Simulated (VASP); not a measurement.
AlOs:

```
Os Al
1.0
     2.99791    0.00000    0.00000
     0.00000    2.99791    0.00000
     0.00000    0.00000    2.99791
Os Al
1 1
Direct
  0.50000 0.50000 0.50000
  0.00000 0.00000 0.00000
```

The cell comes from a database or a generator and needn't be the stable form of this composition.

| Property | Result |
| --- | --- |
| Program | VASP 6.6.1 |
| Task | single point |
| Functional | LDA |
| Potentials or basis | VASP PAW LDA potentials, release 64 (Os, Al) |
| Cutoff | 900 eV |
| k mesh | 11 × 11 × 11 |
| Occupations | methfessel-paxton, width 0.05 eV |
| Spin | no spin polarisation |

On this cell: pressure -5.4 GPa; largest force zero by symmetry; band gap on the k mesh none (metal or under the smearing width).

The same run follows on a disturbed copy (grid = ENCUT=900 k=11x11x11 ISMEAR=1 SIGMA=0.05 PREC=Accurate EDIFF=1e-08 LREAL=False ADDGRID=False LASPH=True; atoms moved at random, drawn with an rms of 0.1 Å):

```
Os Al
1.0
     2.99791    0.00000    0.00000
     0.00000    2.99791    0.00000
     0.00000    0.00000    2.99791
Os Al
1 1
Cartesian
  1.4431 1.5333 1.4098
  -0.0001 -0.0670 0.1433
```

**Question.** What does the disturbed cell give?

**Answer.** The energy (extrapolated to zero smearing) moves by +149.2 meV/atom; pressure 0.8 GPa; largest force 2.379 eV/Å; band gap on the k mesh none (metal or under the smearing width).

Forces on the atoms (eV/Å):
```
Os   0.585 -1.033  2.061
Al  -0.585  1.033 -2.061
```

Stress tensor (GPa, compression positive):
```
 2.84 -1.26  2.50
-1.26  2.00 -4.40
 2.50 -4.40 -2.48
```

Cost: of two timed runs behind this (LDA single point; inputs of 2 atoms), the shorter took 24 s of wall time and the longer 4.6 min, on one MPI rank of Intel Xeon Platinum 8259CL (Skylake/Cascade Lake). Launch command: `mpirun -np 1 vasp_std > vasp.out`. The hosts were shared, so the times are rough.
